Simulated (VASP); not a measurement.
Energy against volume of BaZrO₃ (cubic perovskite). Level of theory: TPSS meta-GGA, VASP's PBE PAW potentials (set 64) (plane waves; VASP 6.6.1).

```
V (Å³/atom)  E (eV/atom)
-----------  -----------
14.136         -12.98584
14.587         -13.00901
15.038         -13.01655
15.489         -13.01076
15.940         -12.99365
```

**Question.** Fit a third-order Birch-Murnaghan equation of state.

**Answer.** 
```
Item                                             Value
---------------------------------------  -------------
volume per atom                          15.06 Å³/atom
bulk modulus                                   156 GPa
pressure derivative of the bulk modulus           4.36
lattice constant a                             4.222 Å
```

Measured: bulk modulus 189 GPa (computed value off by -17.2 %), as given by M. Sepliarsky et al., Physical Review B (2023), arXiv:2212.03924; a 4.191 Å (computed value off by +0.7 %), as given by Evaestov et al., (2010), arXiv:1010.1170. The calculation is for a static lattice, while the measured bulk modulus, a hold thermal and zero-point effects. These normally soften and expand a crystal, so they don't explain why the computed one is already softer and larger than measured.

The compound is BaZrO3 in the cubic perovskite structure. It was relaxed first.
